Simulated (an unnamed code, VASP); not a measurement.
**ZrB2 in two plane-wave programs**

Wanted: the spread between two codes on one cell, functional and k mesh. The cell is taken from a series of runs on this material, whose earlier steps may have relaxed, scaled, displaced or heated it; both programs get it as it stands.

Main program and level: unnamed code; plane waves, with VASP 6.6.1 beside it; LDA.

## Step 1: The starting structure

It takes space group P6/mmm (No. 191, hexagonal). Conventional cell: a = 3.137 Å, b = 3.137 Å, c = 3.505 Å, α = 90.00°, β = 90.00°, γ = 120.00°. Zr has 12 B at 2.52 Å nearest. B has 3 B at 1.81 Å and 6 Zr at 2.52 Å nearest. Farther neighbours are not listed.

Coordinates:

```cif
data_structure
_symmetry_space_group_name_H-M 'P6/mmm'
_symmetry_Int_Tables_number 191
_cell_length_a 3.1367
_cell_length_b 3.1367
_cell_length_c 3.5050
_cell_angle_alpha 90.000
_cell_angle_beta 90.000
_cell_angle_gamma 120.000
_cell_volume 29.87
loop_
_atom_site_label
_atom_site_type_symbol
_atom_site_symmetry_multiplicity
_atom_site_Wyckoff_symbol
_atom_site_fract_x
_atom_site_fract_y
_atom_site_fract_z
_atom_site_occupancy
Zr1 Zr 1 a 0.00000 0.00000 0.00000 1
B1 B 2 d 0.33333 0.66667 0.50000 1
```

## Step 2: VASP: zone-centre phonons, LDA, pair 1

Second derivatives magnify differences that forces hide, and they need a tight electronic threshold.

Lines of VASP's logs that name or quote its potential files are left out.

INCAR

```
SYSTEM = ZrB2
PREC = Accurate
ENCUT = 500
EDIFF = 1E-08
NELM = 120
ISMEAR = 0
SIGMA = 0.1
LREAL = .FALSE.
ALGO = Normal
GGA = PW92
NBANDS = 15
LASPH = .TRUE.
LORBIT = 11
LWAVE = .FALSE.
LCHARG = .FALSE.
ISIF = 2
IBRION = 8
GGA_COMPAT = .FALSE.
KPAR = 2
```

POSCAR

```
ZrB2
1.0
    3.1367153990      0.0000000000      0.0000000000
   -1.5683576995      2.7164752199      0.0000000000
    0.0000000000      0.0000000000      3.5049605675
Zr B
1 2
Direct
    0.0000000000      0.0000000000      0.0000000000
    0.3333333333      0.6666666667      0.5000000000
    0.6666666667      0.3333333333      0.5000000000
```

KPOINTS

```
Automatic mesh
0
Gamma
10 10 6
0 0 0
```

PAW data sets: Zr_sv and B (LDA family, release 64).

The run is started by

```sh
$ mpirun -np 2 vasp_std
```

Numbers of over 12 decimals in the logs are rounded to 6 here.

The log of the run:

```text
[banner, memory and clock lines left out]
running    2 mpi-ranks, on    1 nodes
 distrk:  each k-point on    1 cores,    2 groups
 distr:  one band on    1 cores,    1 groups

 POSCAR found type information on POSCAR ZrB
 POSCAR found :  2 types and       3 ions
|                                                                             |
|               ----> ADVICE to this user running VASP <----                  |
|                                                                             |
|     You enforced a specific xc type in the INCAR file but a different       |
|     [... a line on the potential file left out ...]
|     I HOPE YOU KNOW WHAT YOU ARE DOING!                                     |
|                                                                             |

 LDA part: xc-table for (Slater(with rela. corr.)+PW92), standard interpolation
 POSCAR, INCAR and KPOINTS ok, starting setup
 FFT: planning ... GRIDC
 FFT: planning ... GRID_SOFT
 FFT: planning ... GRID
 WAVECAR not read
 entering main loop
       N       E                     dE             d eps       ncg     rms          rms(c)
DAV:   1     0.995720961343E+02    0.99572E+02   -0.95270E+03  1680   0.116E+03
DAV:   2    -0.261383982982E+02   -0.12571E+03   -0.12144E+03  2142   0.302E+02
DAV:   3    -0.302412395876E+02   -0.41028E+01   -0.40800E+01  2461   0.483E+01
DAV:   4    -0.303231738505E+02   -0.81934E-01   -0.81920E-01  2111   0.600E+00
DAV:   5    -0.303243265547E+02   -0.11527E-02   -0.11527E-02  2486   0.604E-01    0.229E+01
DAV:   6    -0.275263989617E+02    0.27979E+01   -0.66389E+00  2103   0.178E+01    0.923E+00
DAV:   7    -0.274815872673E+02    0.44812E-01   -0.74655E-01  2409   0.538E+00    0.348E+00
DAV:   8    -0.274818473789E+02   -0.26011E-03   -0.10822E-01  2061   0.285E+00    0.484E-01
DAV:   9    -0.274775822338E+02    0.42651E-02   -0.20878E-02  2126   0.114E+00    0.170E-01
DAV:  10    -0.274773391204E+02    0.24311E-03   -0.11678E-03  1984   0.321E-01    0.484E-02
DAV:  11    -0.274773367452E+02    0.23752E-05   -0.69043E-05  2331   0.768E-02    0.134E-02
DAV:  12    -0.274773349166E+02    0.18286E-05   -0.42128E-06  2207   0.142E-02    0.502E-03
DAV:  13    -0.274773347728E+02    0.14372E-06   -0.63675E-07  2494   0.656E-03    0.191E-03
DAV:  14    -0.274773347656E+02    0.72685E-08   -0.44919E-08  1869   0.213E-03
   1 F= -.27477335E+02 E0= -.27476706E+02  d E =-.125704E-02
 Linear response reoptimize wavefunctions to high precision
DAV:   1    -0.274773347649E+02    0.71077E-09   -0.29320E-09  1901   0.448E-04
DAV:   2    -0.274773347649E+02   -0.13188E-10   -0.15922E-10   966   0.113E-04
 Linear response DOF=           4
 Linear response progress:
  Degree of freedom:   1/  4
       N       E                     dE             d eps       ncg     rms          rms(c)
RMM:   1    -0.667330474732E+00   -0.66733E+00    0.30194E+00  4351   0.150E+01
RMM:   2    -0.611076587019E+00    0.56254E-01   -0.18109E-01  5904   0.278E+00    0.165E-01
RMM:   3    -0.612540011601E+00   -0.14634E-02   -0.31985E-02  6814   0.833E-01    0.508E-02
RMM:   4    -0.614114856898E+00   -0.15748E-02   -0.55926E-03  8474   0.285E-01    0.332E-02
RMM:   5    -0.614488404706E+00   -0.37355E-03   -0.73042E-04  8363   0.105E-01    0.156E-02
RMM:   6    -0.614477838934E+00    0.10566E-04   -0.12758E-04  8522   0.464E-02    0.159E-03
RMM:   7    -0.614454087873E+00    0.23751E-04   -0.33841E-05  8642   0.210E-02    0.237E-03
RMM:   8    -0.614455796989E+00   -0.17091E-05   -0.27857E-07  8719   0.114E-02    0.938E-04
RMM:   9    -0.614462278505E+00   -0.64815E-05   -0.51495E-06  8629   0.693E-03    0.446E-04
RMM:  10    -0.614462054629E+00    0.22388E-06   -0.36333E-06  8893   0.445E-03    0.857E-05
RMM:  11    -0.614462389038E+00   -0.33441E-06   -0.16416E-06  9121   0.315E-03    0.125E-04
RMM:  12    -0.614458382048E+00    0.40070E-05   -0.88962E-07  8741   0.243E-03    0.211E-04
RMM:  13    -0.614463924778E+00   -0.55427E-05   -0.71233E-07  7858   0.201E-03    0.132E-04
RMM:  14    -0.614466261519E+00   -0.23367E-05   -0.58352E-07  8948   0.153E-03    0.761E-05
[...]
RMM:  22    -0.614471998863E+00   -0.40142E-06   -0.80453E-08  9016   0.414E-04    0.538E-06
RMM:  23    -0.614472340902E+00   -0.34204E-06   -0.53546E-08  8806   0.363E-04    0.586E-06
RMM:  24    -0.614472282768E+00    0.58135E-07   -0.44784E-08  8138   0.315E-04    0.233E-06
RMM:  25    -0.614472309777E+00   -0.27009E-07   -0.23311E-08  7830   0.279E-04    0.678E-06
RMM:  26    -0.614472328313E+00   -0.18536E-07   -0.21842E-08  7138   0.249E-04    0.112E-05
RMM:  27    -0.614472355854E+00   -0.27541E-07   -0.10482E-08  7011   0.224E-04    0.147E-05
RMM:  28    -0.614472294147E+00    0.61707E-07   -0.42959E-09  7280   0.204E-04    0.199E-05
RMM:  29    -0.614472291963E+00    0.21843E-08    0.39607E-09  5305   0.184E-04    0.234E-05
 first order change of Fermi-energy   0.24634E-03
 force on displaced ion       1 direction 1 : -13.879  -0.000   0.000
 Linear response progress:
  Degree of freedom:   2/  4
       N       E                     dE             d eps       ncg     rms          rms(c)
RMM:   1    -0.744207592253E+00   -0.74421E+00    0.27116E+00  1970   0.148E+01
RMM:   2    -0.688424371506E+00    0.55783E-01   -0.15462E-01  2624   0.262E+00    0.190E-01
RMM:   3    -0.691825762515E+00   -0.34014E-02   -0.35764E-02  2966   0.772E-01    0.595E-02
RMM:   4    -0.694172018383E+00   -0.23463E-02   -0.67985E-03  3438   0.273E-01    0.404E-02
RMM:   5    -0.694391910184E+00   -0.21989E-03   -0.82524E-04  3505   0.985E-02    0.220E-02
RMM:   6    -0.694281243219E+00    0.11067E-03   -0.11240E-04  3601   0.467E-02    0.317E-03
RMM:   7    -0.694327049614E+00   -0.45806E-04   -0.65116E-05  3509   0.195E-02    0.319E-03
RMM:   8    -0.694315922940E+00    0.11127E-04    0.26722E-06  3634   0.106E-02    0.881E-04
RMM:   9    -0.694319159089E+00   -0.32361E-05   -0.19356E-06  3888   0.614E-03    0.633E-04
RMM:  10    -0.694323110504E+00   -0.39514E-05    0.31846E-06  3728   0.444E-03    0.281E-04
RMM:  11    -0.694323430306E+00   -0.31980E-06   -0.41919E-07  3665   0.307E-03    0.454E-05
RMM:  12    -0.694324111551E+00   -0.68125E-06    0.29437E-06  4015   0.228E-03    0.599E-05
RMM:  13    -0.694324716231E+00   -0.60468E-06    0.83947E-07  4016   0.172E-03    0.639E-05
RMM:  14    -0.694321436966E+00    0.32793E-05    0.27701E-06  3441   0.148E-03    0.138E-04
[...]
RMM:  27    -0.694330002227E+00   -0.87702E-07    0.11534E-07  3353   0.149E-04    0.126E-05
RMM:  28    -0.694330211869E+00   -0.20964E-06    0.17778E-07  4186   0.137E-04    0.778E-06
RMM:  29    -0.694330264464E+00   -0.52595E-07    0.73999E-08  3592   0.113E-04    0.830E-06
RMM:  30    -0.694330348429E+00   -0.83964E-07    0.11275E-07  3769   0.102E-04    0.704E-06
RMM:  31    -0.694330468711E+00   -0.12028E-06    0.43589E-08  3912   0.913E-05    0.462E-06
RMM:  32    -0.694330593774E+00   -0.12506E-06    0.72091E-08  3977   0.819E-05    0.209E-06
RMM:  33    -0.694330664943E+00   -0.71169E-07    0.25306E-08  3721   0.709E-05    0.948E-07
RMM:  34    -0.694330663515E+00    0.14279E-08    0.41865E-08  2336   0.609E-05    0.185E-06
 first order change of Fermi-energy   0.31845E-03
 force on displaced ion       1 direction 3 :  -0.000  -0.000 -14.582
 Linear response progress:
  Degree of freedom:   3/  4
       N       E                     dE             d eps       ncg     rms          rms(c)
RMM:   1    -0.485423411789E-01   -0.48542E-01   -0.22818E-02 15058   0.106E+00
RMM:   2    -0.435012212006E-01    0.50411E-02   -0.22541E-03 12145   0.252E-01    0.150E-01
RMM:   3    -0.434198908560E-01    0.81330E-04   -0.73123E-04 11411   0.129E-01    0.746E-02
RMM:   4    -0.439122352324E-01   -0.49234E-03   -0.46866E-04 11108   0.103E-01    0.839E-03
RMM:   5    -0.439163584915E-01   -0.41233E-05   -0.51434E-05 13381   0.280E-02    0.235E-03
RMM:   6    -0.439176179469E-01   -0.12595E-05   -0.10658E-05 14123   0.972E-03    0.124E-03
RMM:   7    -0.439137753728E-01    0.38426E-05   -0.20612E-06 14043   0.452E-03    0.291E-04
RMM:   8    -0.439157228228E-01   -0.19474E-05   -0.27486E-07 14721   0.204E-03    0.153E-04
RMM:   9    -0.439151961691E-01    0.52665E-06    0.10012E-07 14984   0.912E-04    0.315E-05
RMM:  10    -0.439153152082E-01   -0.11904E-06   -0.11284E-07 14738   0.427E-04    0.245E-05
RMM:  11    -0.439151999117E-01    0.11530E-06   -0.25312E-08 14816   0.208E-04    0.818E-06
RMM:  12    -0.439151777193E-01    0.22192E-07   -0.39340E-08 15192   0.102E-04    0.442E-06
RMM:  13    -0.439151639574E-01    0.13762E-07   -0.24840E-09 14785   0.514E-05    0.416E-06
RMM:  14    -0.439151617765E-01    0.21809E-08   -0.16172E-08 14398   0.268E-05    0.195E-06
 first order change of Fermi-energy   0.47866E-04
 force on displaced ion       2 direction 1 : -16.182   0.001   0.000
 Linear response progress:
  Degree of freedom:   4/  4
       N       E                     dE             d eps       ncg     rms          rms(c)
RMM:   1    -0.478178801770E-01   -0.47818E-01   -0.24846E-04  5067   0.111E+00
RMM:   2    -0.452790055292E-01    0.25389E-02   -0.18853E-03  4025   0.248E-01    0.126E-01
RMM:   3    -0.451808697706E-01    0.98136E-04   -0.97479E-04  3883   0.149E-01    0.581E-02
RMM:   4    -0.455886511826E-01   -0.40778E-03   -0.37640E-04  4020   0.943E-02    0.125E-02
RMM:   5    -0.456633772630E-01   -0.74726E-04   -0.53832E-05  4473   0.342E-02    0.396E-03
RMM:   6    -0.456735347739E-01   -0.10158E-04   -0.12367E-05  4630   0.129E-02    0.803E-04
RMM:   7    -0.456668614039E-01    0.66734E-05   -0.28242E-06  4805   0.550E-03    0.270E-04
RMM:   8    -0.456676131234E-01   -0.75172E-06   -0.16025E-06  4740   0.258E-03    0.130E-04
RMM:   9    -0.456666231564E-01    0.98997E-06   -0.10891E-06  4763   0.130E-03    0.831E-05
RMM:  10    -0.456670149805E-01   -0.39182E-06   -0.72565E-07  4811   0.673E-04    0.654E-06
RMM:  11    -0.456670312094E-01   -0.16229E-07   -0.39233E-07  5135   0.321E-04    0.950E-06
RMM:  12    -0.456670162047E-01    0.15005E-07   -0.22604E-07  4965   0.159E-04    0.346E-06
RMM:  13    -0.456670055910E-01    0.10614E-07   -0.11078E-07  5048   0.817E-05    0.193E-06
RMM:  14    -0.456670149740E-01   -0.93830E-08   -0.59618E-08  4882   0.431E-05    0.175E-06
 first order change of Fermi-energy  -0.15650E-03
 force on displaced ion       2 direction 3 :   0.000  -0.000 -10.086
 Linear response finished
```

OUTCAR, selected parts (step 2):

```text
ion  position               nearest neighbor table
   1  0.000  0.000  0.000-   2 2.52   3 2.52   2 2.52   3 2.52   2 2.52   2 2.52   3 2.52   3 2.52
                             3 2.52   3 2.52   2 2.52   2 2.52
   2  0.333  0.667  0.500-   3 1.81   3 1.81   3 1.81   1 2.52   1 2.52   1 2.52   1 2.52   1 2.52
                             1 2.52
   3  0.667  0.333  0.500-   2 1.81   2 1.81   2 1.81   1 2.52   1 2.52   1 2.52   1 2.52   1 2.52
                             1 2.52

  LATTYP: Found a hexagonal cell.
 ALAT       =     3.1367153990
 C/A-ratio  =     1.1173983360

 Subroutine GETGRP returns: Found 24 space group operations
 (whereof 24 operations were pure point group operations)

The static configuration has the point symmetry D_6h.

 Found     56 irreducible k-points:

   k-points           NKPTS =     56   k-points in BZ     NKDIM =     56   number of bands    NBANDS=     15

   dimension x,y,z NGX =    24 NGY =   24 NGZ =   28
   dimension x,y,z NGXF=    48 NGYF=   48 NGZF=   56

   ENCUT  =  500.0 eV  36.75 Ry    6.06 a.u.   5.72  5.72  6.39*2*pi/ulx,y,z

   NELECT =      18.0000    total number of electrons

 k-points in reciprocal lattice and weights: Automatic mesh
   0.00000000  0.00000000  0.00000000       0.002
   0.10000000  0.00000000  0.00000000       0.010
   0.20000000  0.00000000  0.00000000       0.010
   0.30000000  0.00000000  0.00000000       0.010
   0.40000000 -0.00000000  0.00000000       0.010
   0.50000000  0.00000000  0.00000000       0.005
   0.10000000  0.10000000  0.00000000       0.010
   0.20000000  0.10000000  0.00000000       0.020
   0.30000000  0.10000000  0.00000000       0.020
[...]
0.40000000  0.20000000  0.50000000       0.010
   0.30000000  0.30000000  0.50000000       0.010

 average (electrostatic) potential at core
       1 -72.0954       2 -26.8049       3 -26.8049

  Total       -0.2142791     -0.2142791     -0.4255332      0.0000000     -0.0000000      0.0000000
  in kB      -11.4954592    -11.4954592    -22.8286396      0.0000000     -0.0000000      0.0000000
  external PRESSURE =     -15.2731860 kB  Pullay stress =       0.0000000 kB

  energy-cutoff  :      500.00
  volume of cell :       29.87
      direct lattice vectors                 reciprocal lattice vectors
     3.136715399  0.000000000  0.000000000     0.318804824  0.184062051  0.000000000
    -1.568357699  2.716475220  0.000000000     0.000000000  0.368124102  0.000000000
     0.000000000  0.000000000  3.504960567     0.000000000  0.000000000  0.285309915

 POSITION                                       TOTAL-FORCE (eV/Angst)
 -----------------------------------------------------------------------------------
      0.00000      0.00000      0.00000         0.000000      0.000000      0.000000
     -0.00000      1.81098      1.75248        -0.000000      0.000000      0.000000
      1.56836      0.90549      1.75248        -0.000000     -0.000000      0.000000
 -----------------------------------------------------------------------------------
    total drift:                               -0.000000      0.000000      0.000000

 Eigenvectors and eigenvalues of the dynamical matrix
 ----------------------------------------------------

   1 f  =   23.976163 THz   150.646678 2PiTHz  799.758726 cm-1    99.157400 meV
             X         Y         Z           dx          dy          dz
      0.000000  0.000000  0.000000    -0.000000    0.000000   -0.000000
     -0.000000  1.810983  1.752480    -0.707107    0.000001    0.000000
      1.568358  0.905492  1.752480     0.707107   -0.000001   -0.000000

   2 f  =   23.976163 THz   150.646678 2PiTHz  799.758726 cm-1    99.157400 meV
             X         Y         Z           dx          dy          dz
      0.000000  0.000000  0.000000     0.000000   -0.000000   -0.000000
     -0.000000  1.810983  1.752480    -0.000001   -0.707107   -0.000000
      1.568358  0.905492  1.752480     0.000001    0.707107   -0.000000

   3 f  =   17.065149 THz   107.223494 2PiTHz  569.232104 cm-1    70.575754 meV
             X         Y         Z           dx          dy          dz
      0.000000  0.000000  0.000000     0.000000   -0.000000   -0.000000
     -0.000000  1.810983  1.752480    -0.000000    0.000000   -0.707107
      1.568358  0.905492  1.752480    -0.000000   -0.000000    0.707107

   4 f  =   14.278090 THz    89.711885 2PiTHz  476.265815 cm-1    59.049409 meV
             X         Y         Z           dx          dy          dz
      0.000000  0.000000  0.000000     0.000000   -0.000000    0.437761
     -0.000000  1.810983  1.752480    -0.000000    0.000000   -0.635754
      1.568358  0.905492  1.752480    -0.000000    0.000000   -0.635754

   5 f  =   13.927137 THz    87.506782 2PiTHz  464.559285 cm-1    57.597985 meV
             X         Y         Z           dx          dy          dz
      0.000000  0.000000  0.000000     0.437833    0.000003   -0.000000
     -0.000000  1.810983  1.752480    -0.635729   -0.000004    0.000000
      1.568358  0.905492  1.752480    -0.635729   -0.000004    0.000000

   6 f  =   13.927137 THz    87.506782 2PiTHz  464.559285 cm-1    57.597985 meV
             X         Y         Z           dx          dy          dz
      0.000000  0.000000  0.000000    -0.000003    0.437833    0.000000
     -0.000000  1.810983  1.752480     0.000004   -0.635729   -0.000000
      1.568358  0.905492  1.752480     0.000004   -0.635729   -0.000000

   7 f/i=    0.000511 THz     0.003210 2PiTHz    0.017040 cm-1     0.002113 meV
             X         Y         Z           dx          dy          dz
      0.000000  0.000000  0.000000     0.000000   -0.000000   -0.899092
     -0.000000  1.810983  1.752480     0.000000   -0.000000   -0.309544
      1.568358  0.905492  1.752480     0.000000   -0.000000   -0.309544

   8 f/i=    0.001611 THz     0.010121 2PiTHz    0.053730 cm-1     0.006662 meV
             X         Y         Z           dx          dy          dz
      0.000000  0.000000  0.000000    -0.817210   -0.374794    0.000000
     -0.000000  1.810983  1.752480    -0.281410   -0.129062    0.000000
      1.568358  0.905492  1.752480    -0.281410   -0.129062    0.000000

   9 f/i=    0.001611 THz     0.010121 2PiTHz    0.053730 cm-1     0.006662 meV
             X         Y         Z           dx          dy          dz
      0.000000  0.000000  0.000000    -0.374794    0.817210   -0.000000
     -0.000000  1.810983  1.752480    -0.129062    0.281410   -0.000000
      1.568358  0.905492  1.752480    -0.129062    0.281410   -0.000000

 ELASTIC MODULI CONTR FROM IONIC RELAXATION (kBar)
 Direction    XX          YY          ZZ          XY          YZ          ZX
 --------------------------------------------------------------------------------
 XX         -22.6788     22.6788      0.0000      0.0000      0.0000      0.0000
 YY          22.6788    -22.6788      0.0000     -0.0000      0.0000      0.0000
 ZZ           0.0000      0.0000      0.0000      0.0000      0.0000      0.0000
 XY           0.0000     -0.0000      0.0000    -22.6788      0.0000      0.0000
 YZ           0.0000      0.0000      0.0000      0.0000      0.0000      0.0000
 ZX           0.0000      0.0000      0.0000      0.0000      0.0000      0.0000
 --------------------------------------------------------------------------------
```

(Continued in part 2 of 2.)

[Lines on the potential files, build, host, timing and source positions are cut from VASP's logs without a mark.]

[Logs are printed without paths, hosts, clocks, repeated set-up lines and the standing remarks that a program may print on its own settings, such as how far it seeks lower states.]

[Hosts, paths, dates, database ids (printed as entryN), source tags and the programs' standing remarks are cut or masked in the printed files.]

[VASP runs that did not converge can be left out without a line of their own.]
